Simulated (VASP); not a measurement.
# Ta2Be17 (R-3m) in VASP: single point with PBEsol

Aim: the single point of Ta2Be17 with PBEsol.

Program: VASP 6.6.1. These are calculated values, not measurements. Logs are shortened: lines on timing, memory, paths and dates and some standing lists are left out, and cuts for length are marked.

## Step 1: The crystal as given

Symmetry: R-3m, No. 166, trigonal system. Conventional cell: a = 7.322 Å, b = 7.322 Å, c = 10.648 Å, α = 90.00°, β = 90.00°, γ = 120.00°. Ta (site symmetry 3m) has 19 Be at 2.57 to 2.81 Å as nearest neighbours. Be (site symmetry 3m) has 13 Be at 2.11 to 2.41 Å as nearest neighbours. Around Be (site symmetry 2/m) lie 10 Be at 2.09 to 2.23 Å. Be (site symmetry 2) is surrounded by 8 Be at 2.09 to 2.23 Å. Around Be (site symmetry m) lie 9 Be at 2.09 to 2.31 Å.

The cell comes from a database or a generator and needn't be the stable form of this composition.

## Step 2: Single point, PBEsol

The input, INCAR:

```
SYSTEM = Ta2Be17
  PREC = Accurate
  ENCUT = 520
  EDIFF = 1E-6
  ISMEAR = 0
  SIGMA = 0.1
  LREAL = Auto
  LASPH = .TRUE.
  NELM = 100
  ALGO = Normal
  ISIF = 2
  LWAVE = .FALSE.
  LCHARG = .TRUE.
  GGA = PS
  LELF = .TRUE.
  LVHAR = .TRUE.
  NBANDS = 43
```

The input, KPOINTS:

```
Automatic mesh
0
G
  6 6 6
  0 0 0
```

The input, POSCAR:

```
Ta2Be17
1.0
    3.6608335623      2.1135832427      3.5492179253
   -3.6608335623      2.1135832427      3.5492179253
    0.0000000000     -4.2271664853      3.5492179253
Ta Be
2 17
Direct
    0.8403986943      0.8403986943      0.8403986943
    0.1596013057      0.1596013057      0.1596013057
    0.5991495896      0.5991495896      0.5991495896
    0.4008504104      0.4008504104      0.4008504104
    0.5000000000      0.5000000000      0.0000000000
    0.5000000000      0.0000000000      0.5000000000
    0.0000000000      0.5000000000      0.5000000000
    0.5000000000      0.2044705393      0.7955294607
    0.2044705393      0.7955294607      0.5000000000
    0.7955294607      0.5000000000      0.2044705393
    0.5000000000      0.7955294607      0.2044705393
    0.7955294607      0.2044705393      0.5000000000
    0.2044705393      0.5000000000      0.7955294607
    0.3388384525      0.8472646552      0.8472646552
    0.8472646552      0.8472646552      0.3388384525
    0.8472646552      0.3388384525      0.8472646552
    0.6611615475      0.1527353448      0.1527353448
    0.1527353448      0.1527353448      0.6611615475
    0.1527353448      0.6611615475      0.1527353448
```

Potentials or basis: VASP PAW PBE potentials, release 64 (Ta_pv, Be).

Run with:

```
$ cat potpaw_PBE.64/Ta_pv/POTCAR potpaw_PBE.64/Be/POTCAR > POTCAR
$ mpirun -np 1 vasp_std > vasp.out
```

OUTCAR:

```text
SYSTEM = Ta2Be17
   PREC = Accurate
   ENCUT = 520
   EDIFF = 1E-6
   ISMEAR = 0
   LREAL = Auto
   LASPH = .TRUE.
   NELM = 100
   ISIF = 2
   GGA = PS

 ion  position               nearest neighbor table
   1  0.840  0.840  0.840-   3 2.57   8 2.59  13 2.59  12 2.59   9 2.59  10 2.59  11 2.59  17 2.61
                            19 2.61  18 2.61  15 2.76  16 2.76  14 2.76  15 2.76  14 2.76  16 2.76
   2  0.160  0.160  0.160-   4 2.57  10 2.59  11 2.59   9 2.59  12 2.59   8 2.59  13 2.59  14 2.61
                            16 2.61  15 2.61  18 2.76  19 2.76  17 2.76  18 2.76  17 2.76  19 2.76
   3  0.599  0.599  0.599-   4 2.11   6 2.23   7 2.23   5 2.23  14 2.31  16 2.31  15 2.31   1 2.57

   4  0.401  0.401  0.401-   3 2.11   6 2.23   7 2.23   5 2.23  17 2.31  19 2.31  18 2.31   2 2.57

   5  0.500  0.500  0.000-   8 2.09  10 2.09  11 2.09  13 2.09  14 2.13  16 2.13  17 2.13  19 2.13
                             3 2.23   4 2.23   1 2.81   2 2.81
   6  0.500  0.000  0.500-   8 2.09  11 2.09   9 2.09  12 2.09  15 2.13  18 2.13  17 2.13  14 2.13
                             3 2.23   4 2.23   1 2.81   2 2.81
   7  0.000  0.500  0.500-  10 2.09  13 2.09  12 2.09   9 2.09  15 2.13  18 2.13  16 2.13  19 2.13
                             3 2.23   4 2.23   1 2.81   2 2.81
   8  0.500  0.204  0.796-   6 2.09   5 2.09  13 2.16  12 2.16  18 2.20  16 2.20  17 2.23  14 2.23
                             1 2.59   2 2.59
   9  0.204  0.796  0.500-   6 2.09   7 2.09  11 2.16  13 2.16  14 2.20  19 2.20  18 2.23  15 2.23
                             1 2.59   2 2.59
  10  0.796  0.500  0.204-   7 2.09   5 2.09  11 2.16  12 2.16  15 2.20  17 2.20  16 2.23  19 2.23
                             2 2.59   1 2.59
  11  0.500  0.796  0.204-   6 2.09   5 2.09  10 2.16   9 2.16  15 2.20  19 2.20  14 2.23  17 2.23
                             2 2.59   1 2.59
  12  0.796  0.204  0.500-   6 2.09   7 2.09   8 2.16  10 2.16  16 2.20  17 2.20  15 2.23  18 2.23
                             1 2.59   2 2.59
  13  0.204  0.500  0.796-   7 2.09   5 2.09   8 2.16   9 2.16  18 2.20  14 2.20  19 2.23  16 2.23
                             1 2.59   2 2.59
  14  0.339  0.847  0.847-  18 2.09  19 2.09   5 2.13   6 2.13   9 2.20  13 2.20  11 2.23   8 2.23
                             3 2.31   2 2.61   1 2.76   1 2.76
  15  0.847  0.847  0.339-  17 2.09  19 2.09   6 2.13   7 2.13  10 2.20  11 2.20   9 2.23  12 2.23
                             3 2.31   2 2.61   1 2.76   1 2.76
  16  0.847  0.339  0.847-  18 2.09  17 2.09   5 2.13   7 2.13  12 2.20   8 2.20  10 2.23  13 2.23
                             3 2.31   2 2.61   1 2.76   1 2.76
  17  0.661  0.153  0.153-  15 2.09  16 2.09   5 2.13   6 2.13  12 2.20  10 2.20   8 2.23  11 2.23
                             4 2.31   1 2.61   2 2.76   2 2.76
  18  0.153  0.153  0.661-  14 2.09  16 2.09   6 2.13   7 2.13   8 2.20  13 2.20  12 2.23   9 2.23
                             4 2.31   1 2.61   2 2.76   2 2.76
  19  0.153  0.661  0.153-  15 2.09  14 2.09   5 2.13   7 2.13   9 2.20  11 2.20  13 2.23  10 2.23
                             4 2.31   1 2.61   2 2.76   2 2.76

  LATTYP: Found a trigonal (rhomboedric) cell.
 ALAT       =     5.5195909609
 COS(alpha) =     0.1202157662

  Lattice vectors:

 A1 = (   3.6608335623,   2.1135832427,   3.5492179253)
 A2 = (  -3.6608335623,   2.1135832427,   3.5492179253)
 A3 = (   0.0000000000,  -4.2271664853,   3.5492179253)

Analysis of symmetry for initial positions (statically):
=====================================================================
 Subroutine PRICEL returns:
 Original cell was already a primitive cell.

 Routine SETGRP: Setting up the symmetry group for a
 trigonal (rhombohedral) supercell.

 Subroutine GETGRP returns: Found 12 space group operations
 (whereof 12 operations were pure point group operations)
 out of a pool of 12 trial point group operations.

The static configuration has the point symmetry D_3d.

Analysis of symmetry for dynamics (positions and initial velocities):
=====================================================================
 Subroutine PRICEL returns:
 Original cell was already a primitive cell.

 Routine SETGRP: Setting up the symmetry group for a
 trigonal (rhombohedral) supercell.

 Subroutine GETGRP returns: Found 12 space group operations
 (whereof 12 operations were pure point group operations)
 out of a pool of 12 trial point group operations.

The dynamic configuration has the point symmetry D_3d.

 Subroutine INISYM returns: Found 12 space group operations
 (whereof 12 operations are pure point group operations),
 and found     1 'primitive' translations

----------------------------------------------------------------------------------------

                                     Primitive cell

  volume of cell :     164.7719

  direct lattice vectors                    reciprocal lattice vectors
     3.660833562  2.113583243  3.549217925     0.136580916  0.078855028  0.093917404
    -3.660833562  2.113583243  3.549217925    -0.136580916  0.078855028  0.093917404
     0.000000000 -4.227166485  3.549217925     0.000000000 -0.157710057  0.093917404

  length of vectors
     5.519590961  5.519590961  5.519590961     0.183556369  0.183556369  0.183556369

  position of ions in fractional coordinates (direct lattice)
     0.840398694  0.840398694  0.840398694
     0.159601306  0.159601306  0.159601306
     0.599149590  0.599149590  0.599149590
     0.400850410  0.400850410  0.400850410
     0.500000000  0.500000000  0.000000000
     0.500000000  0.000000000  0.500000000
[... 11 lines left out ...]
     0.152735345  0.152735345  0.661161548
     0.152735345  0.661161548  0.152735345

  ion indices of the primitive-cell ions
   primitive index   ion index
                 1           1
                 2           2
                 3           3
                 4           4
                 5           5
                 6           6
[... 11 lines left out ...]
                18          18
                19          19

----------------------------------------------------------------------------------------

 KPOINTS: Automatic mesh

Automatic generation of k-mesh.
 Grid dimensions read from file:
 generate k-points for:    6    6    6

 Generating k-lattice:

  Cartesian coordinates                     Fractional coordinates (reciprocal lattice)
     0.022763486  0.013142505  0.015652901     0.166666667 -0.000000000  0.000000000
    -0.022763486  0.013142505  0.015652901    -0.000000000  0.166666667  0.000000000
     0.000000000 -0.026285009  0.015652901     0.000000000  0.000000000  0.166666667

  Length of vectors
     0.030592728  0.030592728  0.030592728

  Shift w.r.t. Gamma in fractional coordinates (k-lattice)
     0.000000000  0.000000000  0.000000000

 Subroutine IBZKPT returns following result:
 ===========================================

 Found     32 irreducible k-points:

 Following reciprocal coordinates:
            Coordinates               Weight
  0.000000  0.000000  0.000000      1.000000
  0.166667 -0.000000  0.000000      6.000000
  0.333333 -0.000000 -0.000000      6.000000
  0.500000 -0.000000  0.000000      3.000000
  0.166667  0.166667  0.000000      6.000000
  0.333333  0.166667 -0.000000     12.000000
[... 16 lines left out ...]
  0.500000  0.500000  0.166667      6.000000
 -0.333333  0.500000  0.166667     12.000000
 [... further k-points ...]
   k-points           NKPTS =     32   k-points in BZ     NKDIM =     32   number of bands    NBANDS=     43
   number of dos      NEDOS =    301   number of ions     NIONS =     19
   total plane-waves  NPLWV =  74088
   dimension x,y,z NGX =    42 NGY =   42 NGZ =   42
   dimension x,y,z NGXF=    84 NGYF=   84 NGZF=   84
   ions per type =               2  17
   NGX,Y,Z   is equivalent  to a cutoff of  12.65, 12.65, 12.65 a.u.
   NGXF,Y,Z  is equivalent  to a cutoff of  25.30, 25.30, 25.30 a.u.
 SYSTEM =  Ta2Be17
   PREC   = accura    normal or accurate (medium, high low for compatibility)
   ISTART =      0    job   : 0-new  1-cont  2-samecut
   ICHARG =      2    charge: 1-file 2-atom 10-const
   ISPIN  =      1    spin polarized calculation?
   LNONCOLLINEAR =      F non collinear calculations
   LSORBIT =      F    spin-orbit coupling
   LASPH  =      T    aspherical Exc in radial PAW
   ENCUT  =  520.0 eV  38.22 Ry    6.18 a.u.  10.26 10.26 10.26*2*pi/ulx,y,z
   NELM   =    100;   NELMIN=  2; NELMDL= -5     # of ELM steps
   EDIFF  = 0.1E-05   stopping-criterion for ELM
   LREAL  =      T    real-space projection
   EDIFFG = 0.1E-04   stopping-criterion for IOM
   NSW    =      0    number of steps for IOM
   IBRION =     -1    ionic relax: 0-MD 1-quasi-New 2-CG
   NFREE  =      0    steps in history (QN), initial steepest desc. (CG)
   ISIF   =      2    stress and relaxation
   ISYM   =      2    0-nonsym 1-usesym 2-fastsym
   POTIM  = 0.5000    time-step for ionic-motion
   TEBEG  =    0.0;   TEEND  =   0.0 temperature during run
   PSTRESS=    0.0 pullay stress
   NELECT =      56.0000    total number of electrons
   NUPDOWN=      -1.0000    fix difference up-down
   EMIN   =  10.00;   EMAX   =-10.00  energy-range for DOS
   EFERMI =   0.00;   METHOD = LEGACY
   ISMEAR =     0;   SIGMA  =   0.10  broadening in eV -4-tet -1-fermi 0-gaus
   EFERMI_NEDOS =   21; number of points for ismear=-14 and -15
   IALGO  =     38    algorithm
   IMIX   =      4    mixing-type and parameters
     AMIX     =   0.40;   BMIX     =  1.00
     AMIX_MAG =   1.60;   BMIX_MAG =  1.00
  volume/ion in A,a.u.               =       8.67        58.52
  Fermi-wavevector in a.u.,A,eV,Ry     =   1.142465  2.158947 17.758697  1.305227
  Thomas-Fermi vector in A             =   2.279163
   LORBIT       =      0    0 simple, 1 ext, 2 COOP (PROOUT), +10 PAW based schemes
   GGA     = PS    functional components
   LHFCALC =     F    Hartree Fock is set to
   AEXX    =    0.0000 exact exchange contribution
   IVDW    =     0    specifies the selected vdW correction
   LEPSILON=     F    determine dielectric tensor
   LRPA    =     F    only Hartree local field effects (RPA)
 non-spin polarized calculation
 Gauss-broadening in eV      SIGMA  =   0.10
  energy-cutoff  :      520.00
  volume of cell :      164.77
 maximum number of plane-waves:      4490
 NGX is ok and might be reduce to    42
   NGX = 21   NGY = 21   NGZ = 21

 number of electron      55.9999996 magnetization

 Free energy of the ion-electron system (eV)
  ---------------------------------------------------
  ext. energy  EPLUGINS =         0.00000000
  ---------------------------------------------------
  free energy    TOTEN  =       -96.47018915 eV

  energy without entropy =      -96.45409967  energy(sigma->0) =      -96.46214441

 E-fermi :   6.5521     XC(G=0): -11.1819

 val. band max:        6.5295913547   @ k =   0.5000   0.1667   0.0000
 cond. band min:       6.5558730850   @ k =  -0.1667   0.5000   0.1667
 fundamental gap:      0.0262817303
 Fermi energy:         6.5521326774

 k-point     1 :       0.0000    0.0000    0.0000
  band No.  band energies     occupation
      1     -27.7661      2.00000
      2     -27.7538      2.00000
      3     -27.7538      2.00000
      4     -27.7513      2.00000
      5     -27.7513      2.00000
      6     -27.6913      2.00000
[... 32 lines left out ...]
     39      12.1679      0.00000
     40      12.3266      0.00000

 k-point     2 :       0.1667   -0.0000    0.0000
  band No.  band energies     occupation
      1     -27.7662      2.00000
      2     -27.7559      2.00000
      3     -27.7539      2.00000
      4     -27.7512      2.00000
      5     -27.7492      2.00000
      6     -27.6912      2.00000
[... 939 lines left out ...]
  band No.  band energies     occupation
      1     -27.7670      2.00000
      2     -27.7617      2.00000
      3     -27.7567      2.00000
      4     -27.7483      2.00000
      5     -27.7433      2.00000
      6     -27.6902      2.00000
[... 32 lines left out ...]
     39      11.2662      0.00000
     40      11.6516      0.00000

 [... further k-points ...]

 [bands above 40 left out]

------------------------ aborting loop because EDIFF is reached ----------------------------------------

  FORCE on cell =-STRESS in cart. coord.  units (eV):
  Direction    XX          YY          ZZ          XY          YZ          ZX
  --------------------------------------------------------------------------------------
  -------------------------------------------------------------------------------------
  Total        0.3475270      0.3475270      0.4326423     -0.0000000      0.0000000     -0.0000000
  in kB        3.3792155      3.3792155      4.2068426     -0.0000000      0.0000000     -0.0000000
  external PRESSURE =       3.6550912 kB  Pullay stress =       0.0000000 kB

 VOLUME and BASIS-vectors are now :
 -----------------------------------------------------------------------------
  energy-cutoff  :      520.00
  volume of cell :      164.77
      direct lattice vectors                 reciprocal lattice vectors
     3.660833562  2.113583243  3.549217925     0.136580916  0.078855028  0.093917404
    -3.660833562  2.113583243  3.549217925    -0.136580916  0.078855028  0.093917404
     0.000000000 -4.227166485  3.549217925     0.000000000 -0.157710057  0.093917404

 POSITION                                       TOTAL-FORCE (eV/Angst)
 -----------------------------------------------------------------------------------
      0.00000      0.00000      8.94827         0.000000     -0.000000     -0.003281
      0.00000      0.00000      1.69938         0.000000      0.000000      0.003281
      0.00000      0.00000      6.37954         0.000000     -0.000000     -0.002097
      0.00000      0.00000      4.26812         0.000000      0.000000      0.002097
      0.00000      2.11358      3.54922         0.000000      0.000000     -0.000000
      1.83042     -1.05679      3.54922        -0.000000      0.000000     -0.000000
[... 11 lines left out ...]
      0.00000     -2.14920      3.43079         0.000000     -0.001414      0.001787
     -1.86126      1.07460      3.43079        -0.001224      0.000707      0.001787
 -----------------------------------------------------------------------------------
    total drift:                               -0.000000      0.000000      0.000000

  FREE ENERGIE OF THE ION-ELECTRON SYSTEM (eV)
  ---------------------------------------------------
  free  energy   TOTEN  =       -96.4701891499 eV

  energy  without entropy=      -96.4540996721  energy(sigma->0) =      -96.46214441
```

Wall time 5.7 min (1 thread of Intel Xeon Platinum 8488C (Sapphire Rapids), shared host); peak memory 0.33 GiB.

Results:

| Item | Value |
| --- | --- |
| Free energy | -96.4702 eV |
| Pressure | 0.4 GPa |
| Largest force | 0.007 eV/Å |
| Band gap on the k mesh | none (metal or under the smearing width) |

Forces in eV/Å, atoms in the order of the input:
```
Ta   0.000  0.000 -0.003
Ta   0.000  0.000  0.003
Be   0.000  0.000 -0.002
Be   0.000  0.000  0.002
Be   0.000  0.000  0.000
Be   0.000  0.000  0.000
Be   0.000  0.000  0.000
Be  -0.004  0.006  0.000
Be   0.007  0.000  0.000
Be  -0.004 -0.006  0.000
Be   0.004 -0.006  0.000
Be  -0.007  0.000  0.000
Be   0.004  0.006  0.000
Be  -0.001 -0.001 -0.002
Be   0.000  0.001 -0.002
Be   0.001 -0.001 -0.002
Be   0.001  0.001  0.002
Be   0.000 -0.001  0.002
Be  -0.001  0.001  0.002
```

Caveat: the PAW data sets were made with another functional, which shifts forces and pressure a little.
